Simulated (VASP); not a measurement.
# ZrHg (P1) in VASP: further runs, part 2 of 2

VASP 6.6.1. Earlier steps stand in the parts before.

**6. Single point, PBEsol (kmesh displaced: [6, 6, 6] Gamma-centred)**

INCAR

```
SYSTEM = ZrHg
ALGO = Normal ; EDIFF = 1E-6
ENCUT = 520 ; GGA = PS
ISIF = 2 ; ISMEAR = 0
LASPH = .True. ; LCHARG = .False.
LREAL = .False. ; LWAVE = .False.
NBANDS = 19 ; NELM = 100
PREC = Accurate ; SIGMA = 0.1
```

KPOINTS

```
k-points
0
Gamma
  6 6 6
  0 0 0
```

POSCAR

```
ZrHg
1.0
    3.1214222793     -0.0120277847      0.0065525996
   -0.0120277847      3.1801341574     -0.0022990456
    0.0086826630     -0.0030463999      4.2692704211
Zr Hg
1 1
Direct
    0.4801309605      0.4852882502      0.4947905814
   -0.0143277962     -0.0104757564     -0.0018252150
```

Potentials or basis: VASP PAW PBE potentials, release 64 (Zr_sv, Hg).

The run is started by

```bash
$ cat potpaw_PBE.64/Zr_sv/POTCAR potpaw_PBE.64/Hg/POTCAR > POTCAR
$ mpirun -np 1 vasp_std > vasp.out
```

OUTCAR:

```text
SYSTEM = ZrHg
   EDIFF = 1E-6
   ENCUT = 520
   GGA = PS
   ISIF = 2
   ISMEAR = 0
   LASPH = .True.
   LREAL = .False.
   NELM = 100
   PREC = Accurate

 ion  position               nearest neighbor table
   1  0.480  0.485  0.495-   2 3.06   2 3.07   2 3.08   2 3.08   2 3.09   2 3.09   2 3.11   2 3.11

   2  0.986  0.990  0.998-   1 3.06   1 3.07   1 3.08   1 3.08   1 3.09   1 3.09   1 3.11   1 3.11

  LATTYP: Found a triclinic cell.
 ALAT       =     3.1214523302
 B/A-ratio  =     1.0188070800
 C/A-ratio  =     1.3677224207
 COS(alpha) =     0.0014441823
 COS(beta)  =     0.0041356934
 COS(gamma) =     0.0076368528

  Lattice vectors:

 A1 = (  -3.1214222793,   0.0120277847,  -0.0065525996)
 A2 = (  -0.0120277847,   3.1801341574,  -0.0022990456)
 A3 = (  -0.0086826630,   0.0030463999,  -4.2692704211)

Analysis of symmetry for initial positions (statically):
=====================================================================
 Subroutine PRICEL returns:
 Original cell was already a primitive cell.

 Routine SETGRP: Setting up the symmetry group for a
 triclinic supercell.

 Subroutine GETGRP returns: Found  1 space group operations
 (whereof  1 operations were pure point group operations)
 out of a pool of  2 trial point group operations.

The static configuration has the point symmetry C_1 .

Analysis of symmetry for dynamics (positions and initial velocities):
=====================================================================
 Subroutine PRICEL returns:
 Original cell was already a primitive cell.

 Routine SETGRP: Setting up the symmetry group for a
 triclinic supercell.

 Subroutine GETGRP returns: Found  1 space group operations
 (whereof  1 operations were pure point group operations)
 out of a pool of  2 trial point group operations.

The dynamic configuration has the point symmetry C_1 .

 Subroutine INISYM returns: Found  1 space group operations
 (whereof  1 operations are pure point group operations),
 and found     1 'primitive' translations

----------------------------------------------------------------------------------------

                                     Primitive cell

  volume of cell :      42.3783

  direct lattice vectors                    reciprocal lattice vectors
     3.121422279 -0.012027785  0.006552600     0.320372812  0.001211232 -0.000650696
    -0.012027785  3.180134157 -0.002299046     0.001211232  0.314456884  0.000221922
     0.008682663 -0.003046400  4.269270421    -0.000491065  0.000167479  0.234233177

  length of vectors
     3.121452330  3.180157734  4.269280337     0.320375762  0.314459295  0.234233752

  position of ions in fractional coordinates (direct lattice)
     0.480130960  0.485288250  0.494790581
     0.985672204  0.989524244  0.998174785

  ion indices of the primitive-cell ions
   primitive index   ion index
                 1           1
                 2           2

----------------------------------------------------------------------------------------

 KPOINTS: k-points

Automatic generation of k-mesh.
 Grid dimensions read from file:
 generate k-points for:    6    6    6

 Generating k-lattice:

  Cartesian coordinates                     Fractional coordinates (reciprocal lattice)
     0.053395469  0.000201872 -0.000108449     0.166666667  0.000000000  0.000000000
     0.000201872  0.052409481  0.000036987    -0.000000000  0.166666667 -0.000000000
    -0.000081844  0.000027913  0.039038863     0.000000000 -0.000000000  0.166666667

  Length of vectors
     0.053395960  0.052409883  0.039038959

  Shift w.r.t. Gamma in fractional coordinates (k-lattice)
     0.000000000  0.000000000  0.000000000

 Subroutine IBZKPT returns following result:
 ===========================================

 Found    112 irreducible k-points:

 Following reciprocal coordinates:
            Coordinates               Weight
  0.000000  0.000000  0.000000      1.000000
  0.166667 -0.000000  0.000000      2.000000
  0.333333 -0.000000  0.000000      2.000000
  0.500000  0.000000  0.000000      1.000000
  0.000000  0.166667 -0.000000      2.000000
  0.166667  0.166667  0.000000      2.000000
[... 16 lines left out ...]
  0.333333 -0.000000  0.166667      2.000000
  0.500000 -0.000000  0.166667      2.000000
 [... further k-points ...]
   k-points           NKPTS =    112   k-points in BZ     NKDIM =    112   number of bands    NBANDS=     19
   number of dos      NEDOS =    301   number of ions     NIONS =      2
   total plane-waves  NPLWV =  18432
   dimension x,y,z NGX =    24 NGY =   24 NGZ =   32
   dimension x,y,z NGXF=    48 NGYF=   48 NGZF=   64
   ions per type =               1   1
   NGX,Y,Z   is equivalent  to a cutoff of  12.78, 12.55, 12.46 a.u.
   NGXF,Y,Z  is equivalent  to a cutoff of  25.56, 25.09, 24.92 a.u.
 SYSTEM =  ZrHg
   PREC   = accura    normal or accurate (medium, high low for compatibility)
   ISTART =      0    job   : 0-new  1-cont  2-samecut
   ICHARG =      2    charge: 1-file 2-atom 10-const
   ISPIN  =      1    spin polarized calculation?
   LNONCOLLINEAR =      F non collinear calculations
   LSORBIT =      F    spin-orbit coupling
   LASPH  =      T    aspherical Exc in radial PAW
   ENCUT  =  520.0 eV  38.22 Ry    6.18 a.u.   5.80  5.91  7.94*2*pi/ulx,y,z
   NELM   =    100;   NELMIN=  2; NELMDL= -5     # of ELM steps
   EDIFF  = 0.1E-05   stopping-criterion for ELM
   LREAL  =      F    real-space projection
   EDIFFG = 0.1E-04   stopping-criterion for IOM
   NSW    =      0    number of steps for IOM
   IBRION =     -1    ionic relax: 0-MD 1-quasi-New 2-CG
   NFREE  =      0    steps in history (QN), initial steepest desc. (CG)
   ISIF   =      2    stress and relaxation
   ISYM   =      2    0-nonsym 1-usesym 2-fastsym
   POTIM  = 0.5000    time-step for ionic-motion
   TEBEG  =    0.0;   TEEND  =   0.0 temperature during run
   PSTRESS=    0.0 pullay stress
   NELECT =      24.0000    total number of electrons
   NUPDOWN=      -1.0000    fix difference up-down
   EMIN   =  10.00;   EMAX   =-10.00  energy-range for DOS
   EFERMI =   0.00;   METHOD = LEGACY
   ISMEAR =     0;   SIGMA  =   0.10  broadening in eV -4-tet -1-fermi 0-gaus
   EFERMI_NEDOS =   21; number of points for ismear=-14 and -15
   IALGO  =     38    algorithm
   IMIX   =      4    mixing-type and parameters
     AMIX     =   0.40;   BMIX     =  1.00
     AMIX_MAG =   1.60;   BMIX_MAG =  1.00
  volume/ion in A,a.u.               =      21.19       142.99
  Fermi-wavevector in a.u.,A,eV,Ry     =   1.354454  2.559546 24.960498  1.834545
  Thomas-Fermi vector in A             =   2.481624
   LORBIT       =      0    0 simple, 1 ext, 2 COOP (PROOUT), +10 PAW based schemes
   GGA     = PS    functional components
   LHFCALC =     F    Hartree Fock is set to
   AEXX    =    0.0000 exact exchange contribution
   IVDW    =     0    specifies the selected vdW correction
   LEPSILON=     F    determine dielectric tensor
   LRPA    =     F    only Hartree local field effects (RPA)
 non-spin polarized calculation
 Gauss-broadening in eV      SIGMA  =   0.10
  energy-cutoff  :      520.00
  volume of cell :       42.38
 maximum number of plane-waves:      1154
   NGX = 11   NGY = 11   NGZ = 15

 number of electron      24.0000001 magnetization

 Free energy of the ion-electron system (eV)
  ---------------------------------------------------
  ext. energy  EPLUGINS =         0.00000000
  ---------------------------------------------------
  free energy    TOTEN  =       -10.22569335 eV

  energy without entropy =      -10.21655028  energy(sigma->0) =      -10.22112181

 E-fermi :   6.7435     XC(G=0): -11.6813

 val. band max:        6.7227795478   @ k =  -0.1667   0.1667   0.0000
 cond. band min:       6.7678353073   @ k =   0.5000   0.0000   0.5000
 fundamental gap:      0.0450557596
 Fermi energy:         6.7434927236

 k-point     1 :       0.0000    0.0000    0.0000
  band No.  band energies     occupation
      1     -42.1139      2.00000
      2     -20.2909      2.00000
      3     -19.8325      2.00000
      4     -19.7762      2.00000
      5      -1.9556      2.00000
      6      -1.3107      2.00000
[... 11 lines left out ...]
     18      14.8653      0.00000
     19      14.9669      0.00000

 k-point     2 :       0.1667   -0.0000    0.0000
  band No.  band energies     occupation
      1     -42.0979      2.00000
      2     -20.2735      2.00000
      3     -19.9486      2.00000
      4     -19.8177      2.00000
      5      -1.4733      2.00000
      6      -1.0421      2.00000
[... 476 lines left out ...]
 k-point    24 :       0.5000   -0.0000    0.1667
  band No.  band energies     occupation
      1     -42.0493      2.00000
      2     -20.4355      2.00000
      3     -20.2264      2.00000
      4     -19.7725      2.00000
      5      -1.0272      2.00000
      6      -0.8731      2.00000
[... 11 lines left out ...]
     18      15.3297      0.00000
     19      18.4645      0.00000

 [... further k-points ...]
[... 5 lines left out ...]
  --------------------------------------------------------------------------------------
  -------------------------------------------------------------------------------------
  Total       -0.4258892     -0.5138143     -1.4479236      0.0909148      0.0261040     -0.0654983
  in kB      -16.1014145    -19.4255590    -54.7410349      3.4371775      0.9869024     -2.4762648
  external PRESSURE =     -30.0893362 kB  Pullay stress =       0.0000000 kB

 VOLUME and BASIS-vectors are now :
 -----------------------------------------------------------------------------
  energy-cutoff  :      520.00
  volume of cell :       42.38
      direct lattice vectors                 reciprocal lattice vectors
     3.121422279 -0.012027785  0.006552600     0.320372812  0.001211232 -0.000650696
    -0.012027785  3.180134157 -0.002299046     0.001211232  0.314456884  0.000221922
     0.008682663 -0.003046400  4.269270421    -0.000491065  0.000167479  0.234233177

 POSITION                                       TOTAL-FORCE (eV/Angst)
 -----------------------------------------------------------------------------------
      1.49715      1.53600      2.11443         0.042185      0.035740      0.058352
      3.07346      3.13192      4.26566        -0.042185     -0.035740     -0.058352
 -----------------------------------------------------------------------------------
    total drift:                                0.000079     -0.000003      0.000062

  FREE ENERGIE OF THE ION-ELECTRON SYSTEM (eV)
  ---------------------------------------------------
  free  energy   TOTEN  =       -10.2256933496 eV

  energy  without entropy=      -10.2165502775  energy(sigma->0) =      -10.22112181
```

stdout:

```text
POSCAR found type information on POSCAR ZrHg
 POSCAR found :  2 types and       2 ions
 scaLAPACK will be used
 -----------------------------------------------------------------------------
|                                                                             |
|                                                                             |
|     You enforced a specific xc type in the INCAR file but a different       |
|     I HOPE YOU KNOW WHAT YOU ARE DOING!                                     |
|                                                                             |
 -----------------------------------------------------------------------------

 LDA part: xc-table for (Slater+PW92), standard interpolation
 POSCAR, INCAR and KPOINTS ok, starting setup
 FFT: planning ... GRIDC
 FFT: planning ... GRID_SOFT
 FFT: planning ... GRID
 WAVECAR not read
 entering main loop
```

It took 44 s on 1 thread of Intel Xeon 6975P-C, shared host; peak memory 0.22 GiB.

What came out:

| Item | Value |
| --- | --- |
| Free energy | -10.2257 eV |
| Pressure | -3.0 GPa |
| Largest force | 0.080 eV/Å |
| Band gap on the k mesh | none (metal or under the smearing width) |

Forces on the atoms (eV/Å):
```
Zr   0.042  0.036  0.058
Hg  -0.042 -0.036 -0.058
```

Stress tensor (GPa, compression positive):
```
-1.61  0.34 -0.25
 0.34 -1.94  0.10
-0.25  0.10 -5.47
```

Caveat: the PAW data sets were made with another functional, which shifts forces and pressure a little.

**7. Overview**

| cell | k mesh | mesh quality | gap on the mesh (eV) | pressure (GPa) | largest force (eV/Å) |
| --- | --- | --- | --- | --- | --- |
| kmesh displaced: [1, 1, 1] Gamma-centred | 1 × 1 × 1 | coarse | 0.13 | -6.9 | 0.45 |
| kmesh displaced: [2, 2, 2] Gamma-centred | 2 × 2 × 2 | coarse | none | -6.8 | 0.07 |
| kmesh displaced: [4, 4, 2] Gamma-centred | 4 × 4 × 2 | coarse | none | -2.5 | 0.09 |
| kmesh displaced: [6, 6, 4] Gamma-centred | 6 × 6 × 4 | coarse | none | -2.9 | 0.08 |
| kmesh displaced: [6, 6, 6] Gamma-centred | 6 × 6 × 6 | not flagged | none | -3.0 | 0.08 |

Alike in all rows: task single point; level PBEsol; potentials or basis VASP PAW PBE potentials, release 64 (Zr_sv, Hg); no spin polarisation; cutoff (eV) 520; smearing gaussian 0.1 eV.

Caveats: some runs use coarse meshes; the PAW data sets were made with another functional, which shifts forces and pressure a little; spin-orbit coupling is left out, which moves the levels of the heavy elements (some runs); an odd mesh through Γ misses points on the zone boundary, where band edges often lie (some runs).

Absolute energies hang on the potentials; compare differences alone.
